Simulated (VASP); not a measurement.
# Co3Ir (Pm-3m) in VASP: further runs

Aim: see how the results for Co3Ir move with the level of theory and the settings. Levels: PBEsol, LDA. Tasks: single point.

Program: VASP 6.6.1. These are calculated values, not measurements. Logs are shortened: lines on timing, memory, paths and dates and some standing lists are left out, and cuts for length are marked.

### 1 The cell of the first run

It takes space group Pm-3m (No. 221, cubic). Conventional cell: a = 3.606 Å, b = 3.606 Å, c = 3.606 Å, α = 90.00°, β = 90.00°, γ = 90.00°. Ir (site symmetry m-3m) has 12 Co at 2.55 Å within 3.4 Å. Within 3.4 Å of Co (site symmetry 4/mmm) lie 4 Ir at 2.55 Å and 8 Co at 2.55 Å.

### 2 Single point, PBEsol, collinear spin, ferromagnetic start (11.73 Å³/atom)

Input file INCAR:

```
SYSTEM = Co3Ir
ALGO = Normal
EDIFF = 1E-6
ENCUT = 520
GGA = PS
ISIF = 2
ISMEAR = -1
ISPIN = 2
LASPH = .TRUE.
LCHARG = .FALSE.
LMAXMIX = 4
LORBIT = 11
LREAL = .FALSE.
LWAVE = .FALSE.
MAGMOM = 0.6 2 2 2
NBANDS = 30
NELM = 150
PREC = Accurate
SIGMA = 0.05
```

Input file KPOINTS:

```
k-points
0
G
  8 8 8
  0 0 0
```

Input file POSCAR:

```
Co3Ir
1.0
    3.6062872610      0.0000000000      0.0000000000
    0.0000000000      3.6062872610      0.0000000000
    0.0000000000      0.0000000000      3.6062872610
Ir Co
1 3
Direct
    0.0000000000      0.0000000000      0.0000000000
    0.5000000000      0.5000000000      0.0000000000
    0.5000000000      0.0000000000      0.5000000000
    0.0000000000      0.5000000000      0.5000000000
```

Potentials or basis: VASP PAW PBE potentials, release 64 (Ir, Co).

On the command line:

```bash
cat potpaw_PBE.64/Ir/POTCAR potpaw_PBE.64/Co/POTCAR > POTCAR
mpirun -np 1 vasp_std > vasp.out
```

OUTCAR:

```text
SYSTEM = Co3Ir
   EDIFF = 1E-6
   ENCUT = 520
   GGA = PS
   ISIF = 2
   ISMEAR = -1
   ISPIN = 2
   LASPH = .TRUE.
   LORBIT = 11
   LREAL = .FALSE.
   NELM = 150
   PREC = Accurate

 ion  position               nearest neighbor table
   1  0.000  0.000  0.000-   2 2.55   3 2.55   4 2.55   3 2.55   4 2.55   2 2.55   4 2.55   4 2.55
                             2 2.55   3 2.55   3 2.55   2 2.55
   2  0.500  0.500  0.000-   1 2.55   3 2.55   4 2.55   3 2.55   4 2.55   1 2.55   3 2.55   3 2.55
                             1 2.55   4 2.55   4 2.55   1 2.55
   3  0.500  0.000  0.500-   1 2.55   2 2.55   4 2.55   1 2.55   2 2.55   2 2.55   4 2.55   2 2.55
                             1 2.55   4 2.55   1 2.55   4 2.55
   4  0.000  0.500  0.500-   1 2.55   2 2.55   3 2.55   1 2.55   2 2.55   1 2.55   3 2.55   1 2.55
                             2 2.55   3 2.55   2 2.55   3 2.55

  LATTYP: Found a simple cubic cell.
 ALAT       =     3.6062872610

  Lattice vectors:

 A1 = (   3.6062872610,   0.0000000000,   0.0000000000)
 A2 = (   0.0000000000,   3.6062872610,   0.0000000000)
 A3 = (   0.0000000000,   0.0000000000,   3.6062872610)

Analysis of symmetry for initial positions (statically):
=====================================================================
 Subroutine PRICEL returns:
 Original cell was already a primitive cell.

 Routine SETGRP: Setting up the symmetry group for a
 simple cubic supercell.

 Subroutine GETGRP returns: Found 48 space group operations
 (whereof 48 operations were pure point group operations)
 out of a pool of 48 trial point group operations.

The static configuration has the point symmetry O_h .

Analysis of symmetry for dynamics (positions and initial velocities):
=====================================================================
 Subroutine PRICEL returns:
 Original cell was already a primitive cell.

 Routine SETGRP: Setting up the symmetry group for a
 simple cubic supercell.

 Subroutine GETGRP returns: Found 48 space group operations
 (whereof 48 operations were pure point group operations)
 out of a pool of 48 trial point group operations.

The dynamic configuration has the point symmetry O_h .

Analysis of structural, dynamic, and magnetic symmetry:
=====================================================================
 Subroutine PRICEL returns:
 Original cell was already a primitive cell.

 Routine SETGRP: Setting up the symmetry group for a
 simple cubic supercell.

 Subroutine GETGRP returns: Found 48 space group operations
 (whereof 48 operations were pure point group operations)
 out of a pool of 48 trial point group operations.

The overall configuration has the point symmetry O_h .

 Subroutine INISYM returns: Found 48 space group operations
 (whereof 48 operations are pure point group operations),
 and found     1 'primitive' translations

----------------------------------------------------------------------------------------

                                     Primitive cell

  volume of cell :      46.9009

  direct lattice vectors                    reciprocal lattice vectors
     3.606287261  0.000000000  0.000000000     0.277293495  0.000000000  0.000000000
     0.000000000  3.606287261  0.000000000     0.000000000  0.277293495  0.000000000
     0.000000000  0.000000000  3.606287261     0.000000000  0.000000000  0.277293495

  length of vectors
     3.606287261  3.606287261  3.606287261     0.277293495  0.277293495  0.277293495

  position of ions in fractional coordinates (direct lattice)
     0.000000000  0.000000000  0.000000000
     0.500000000  0.500000000  0.000000000
     0.500000000  0.000000000  0.500000000
     0.000000000  0.500000000  0.500000000

  ion indices of the primitive-cell ions
   primitive index   ion index
                 1           1
                 2           2
                 3           3
                 4           4

----------------------------------------------------------------------------------------

 KPOINTS: k-points

Automatic generation of k-mesh.
 Grid dimensions read from file:
 generate k-points for:    8    8    8

 Generating k-lattice:

  Cartesian coordinates                     Fractional coordinates (reciprocal lattice)
     0.034661687  0.000000000  0.000000000     0.125000000  0.000000000  0.000000000
     0.000000000  0.034661687  0.000000000     0.000000000  0.125000000  0.000000000
     0.000000000  0.000000000  0.034661687     0.000000000  0.000000000  0.125000000

  Length of vectors
     0.034661687  0.034661687  0.034661687

  Shift w.r.t. Gamma in fractional coordinates (k-lattice)
     0.000000000  0.000000000  0.000000000

 Subroutine IBZKPT returns following result:
 ===========================================

 Found     35 irreducible k-points:

 Following reciprocal coordinates:
            Coordinates               Weight
  0.000000  0.000000  0.000000      1.000000
  0.125000  0.000000  0.000000      6.000000
  0.250000  0.000000  0.000000      6.000000
  0.375000  0.000000  0.000000      6.000000
  0.500000  0.000000  0.000000      3.000000
  0.125000  0.125000  0.000000     12.000000
[... 16 lines left out ...]
  0.375000  0.375000  0.125000     24.000000
  0.500000  0.375000  0.125000     24.000000
 [... further k-points ...]
   k-points           NKPTS =     35   k-points in BZ     NKDIM =     35   number of bands    NBANDS=     30
   number of dos      NEDOS =    301   number of ions     NIONS =      4
   total plane-waves  NPLWV =  21952
   dimension x,y,z NGX =    28 NGY =   28 NGZ =   28
   dimension x,y,z NGXF=    56 NGYF=   56 NGZF=   56
   ions per type =               1   3
   NGX,Y,Z   is equivalent  to a cutoff of  12.91, 12.91, 12.91 a.u.
   NGXF,Y,Z  is equivalent  to a cutoff of  25.82, 25.82, 25.82 a.u.
 SYSTEM =  Co3Ir
   PREC   = accura    normal or accurate (medium, high low for compatibility)
   ISTART =      0    job   : 0-new  1-cont  2-samecut
   ICHARG =      2    charge: 1-file 2-atom 10-const
   ISPIN  =      2    spin polarized calculation?
   LNONCOLLINEAR =      F non collinear calculations
   LSORBIT =      F    spin-orbit coupling
   LASPH  =      T    aspherical Exc in radial PAW
   ENCUT  =  520.0 eV  38.22 Ry    6.18 a.u.   6.71  6.71  6.71*2*pi/ulx,y,z
   NELM   =    150;   NELMIN=  2; NELMDL= -5     # of ELM steps
   EDIFF  = 0.1E-05   stopping-criterion for ELM
   LREAL  =      F    real-space projection
   EDIFFG = 0.1E-04   stopping-criterion for IOM
   NSW    =      0    number of steps for IOM
   IBRION =     -1    ionic relax: 0-MD 1-quasi-New 2-CG
   NFREE  =      0    steps in history (QN), initial steepest desc. (CG)
   ISIF   =      2    stress and relaxation
   ISYM   =      2    0-nonsym 1-usesym 2-fastsym
   POTIM  = 0.5000    time-step for ionic-motion
   TEBEG  =    0.0;   TEEND  =   0.0 temperature during run
   PSTRESS=    0.0 pullay stress
   NELECT =      36.0000    total number of electrons
   NUPDOWN=      -1.0000    fix difference up-down
   EMIN   =  10.00;   EMAX   =-10.00  energy-range for DOS
   EFERMI =   0.00;   METHOD = LEGACY
   ISMEAR =    -1;   SIGMA  =   0.05  broadening in eV -4-tet -1-fermi 0-gaus
   EFERMI_NEDOS =   21; number of points for ismear=-14 and -15
   IALGO  =     38    algorithm
   IMIX   =      4    mixing-type and parameters
     AMIX     =   0.40;   BMIX     =  1.00
     AMIX_MAG =   1.60;   BMIX_MAG =  1.00
  volume/ion in A,a.u.               =      11.73        79.13
  Fermi-wavevector in a.u.,A,eV,Ry     =   1.498932  2.832571 30.569543  2.246798
  Thomas-Fermi vector in A             =   2.610627
   LORBIT       =     11    0 simple, 1 ext, 2 COOP (PROOUT), +10 PAW based schemes
   GGA     = PS    functional components
   LHFCALC =     F    Hartree Fock is set to
   AEXX    =    0.0000 exact exchange contribution
   IVDW    =     0    specifies the selected vdW correction
   LEPSILON=     F    determine dielectric tensor
   LRPA    =     F    only Hartree local field effects (RPA)
 spin polarized calculation
  energy-cutoff  :      520.00
  volume of cell :       46.90
 maximum number of plane-waves:      1328
 NGX is ok and might be reduce to    28
   NGX = 13   NGY = 13   NGZ = 13

 number of electron      36.0000031 magnetization       5.1085290

 Free energy of the ion-electron system (eV)
  ---------------------------------------------------
  ext. energy  EPLUGINS =         0.00000000
  ---------------------------------------------------
  free energy    TOTEN  =       -32.81481066 eV

  energy without entropy =      -32.76813882  energy(sigma->0) =      -32.79147474

 E-fermi :   9.9249     XC(G=0): -13.7063

 val. band max:        9.9185919423   @ k =   0.5000   0.1250   0.0000
 cond. band min:       9.9318015693   @ k =   0.2500   0.2500   0.1250
 fundamental gap:      0.0132096270
 Fermi energy:         9.9249443870

 spin component 1

 k-point     1 :       0.0000    0.0000    0.0000
  band No.  band energies     occupation
      1       0.3789      1.00000
      2       3.6753      1.00000
      3       3.6753      1.00000
      4       4.7206      1.00000
      5       4.7206      1.00000
      6       4.7206      1.00000
[... 781 lines left out ...]
     29      23.9702      0.00000
     30      24.6082      0.00000

 [... further k-points ...]

 spin component 2

 k-point     1 :       0.0000    0.0000    0.0000
  band No.  band energies     occupation
      1       0.4870      1.00000
      2       4.2771      1.00000
      3       4.2771      1.00000
      4       5.4758      1.00000
      5       5.4758      1.00000
      6       5.4758      1.00000
[... 781 lines left out ...]
     29      24.3570      0.00000
     30      24.9708      0.00000

 [... further k-points ...]
[... 5 lines left out ...]
  --------------------------------------------------------------------------------------
  -------------------------------------------------------------------------------------
  Total       -2.0652905     -2.0652905     -2.0652905      0.0000000      0.0000000      0.0000000
  in kB      -70.5522362    -70.5522362    -70.5522362      0.0000000      0.0000000      0.0000000
  external PRESSURE =     -70.5522362 kB  Pullay stress =       0.0000000 kB

 VOLUME and BASIS-vectors are now :
 -----------------------------------------------------------------------------
  energy-cutoff  :      520.00
  volume of cell :       46.90
      direct lattice vectors                 reciprocal lattice vectors
     3.606287261  0.000000000  0.000000000     0.277293495  0.000000000  0.000000000
     0.000000000  3.606287261  0.000000000     0.000000000  0.277293495  0.000000000
     0.000000000  0.000000000  3.606287261     0.000000000  0.000000000  0.277293495

 POSITION                                       TOTAL-FORCE (eV/Angst)
 -----------------------------------------------------------------------------------
      0.00000      0.00000      0.00000         0.000000      0.000000      0.000000
      1.80314      1.80314      0.00000         0.000000      0.000000      0.000000
      1.80314      0.00000      1.80314         0.000000      0.000000      0.000000
      0.00000      1.80314      1.80314         0.000000      0.000000      0.000000
 -----------------------------------------------------------------------------------
    total drift:                                0.000000      0.000000      0.000000

  FREE ENERGIE OF THE ION-ELECTRON SYSTEM (eV)
  ---------------------------------------------------
  free  energy   TOTEN  =       -32.8148106630 eV

  energy  without entropy=      -32.7681388156  energy(sigma->0) =      -32.79147474

 total charge

# of ion       s       p       d       tot
------------------------------------------
    1        0.734   0.689   7.020   8.442
    2        0.472   0.534   7.256   8.262
    3        0.472   0.534   7.256   8.262
    4        0.472   0.534   7.256   8.262
--------------------------------------------------
tot          2.149   2.291  28.786  33.227

 magnetization (x)

# of ion       s       p       d       tot
------------------------------------------
    1       -0.013  -0.049   0.581   0.520
    2       -0.006  -0.021   1.561   1.534
    3       -0.006  -0.021   1.561   1.534
    4       -0.006  -0.021   1.561   1.534
--------------------------------------------------
tot         -0.032  -0.113   5.265   5.121
```

Wall time 1.8 min (1 thread of Intel Xeon Platinum 8488C (Sapphire Rapids), shared host); peak memory 0.22 GiB.

Results:

```
Free energy                                           : -32.8148 eV
Pressure                                              : -7.1 GPa
Net moment                                            : 5.11 μB per cell
Site moments                                          : Ir +0.52; Co +1.53 μB
Valence electrons inside the program's atomic spheres : Ir 8.44; Co 8.26
```

Levels at points of the mesh, in eV from the Fermi level:
Spin up:
```tsv
k point	band 17	band 18	band 19	band 20	band 21	band 22	band 23	band 24	band 25	band 26
(0.00, 0.00, 0.00)	0.01	0.01	0.78	0.78	0.78	2.36	2.36	2.36	8.86	11.37
(0.50, 0.00, 0.00)	-1.49	-1.23	-1.14	-0.62	-0.61	0.73	7.83	7.83	9.00	9.00
(0.50, 0.50, 0.00)	-1.61	-1.55	-1.10	-1.10	0.85	0.85	1.82	2.94	10.64	11.76
(0.50, 0.50, 0.50)	-0.22	-0.22	-0.22	-0.04	-0.04	-0.04	0.21	0.21	5.21	7.55
```
Spin down:
```csv
k point,band 12,band 13,band 14,band 15,band 16,band 17,band 18,band 19,band 20,band 21
"(0.00, 0.00, 0.00)",0.14,0.90,1.14,1.14,1.14,1.39,1.39,1.83,1.83,1.83
"(0.50, 0.00, 0.00)",-0.78,-0.30,-0.30,-0.24,-0.24,-0.11,-0.01,0.50,0.80,1.14
"(0.50, 0.50, 0.00)",-1.71,-1.19,-0.45,-0.42,-0.42,-0.22,0.09,0.15,0.15,2.23
"(0.50, 0.50, 0.50)",-1.20,-0.47,-0.15,-0.15,-0.15,0.93,0.93,0.93,1.29,1.29
```

Caveat: the cell stands under tension; the PAW data sets were made with another functional, which shifts forces and pressure a little; spin-orbit coupling is left out, which moves the levels of the heavy elements.

(Continued in part 2 of 3.)
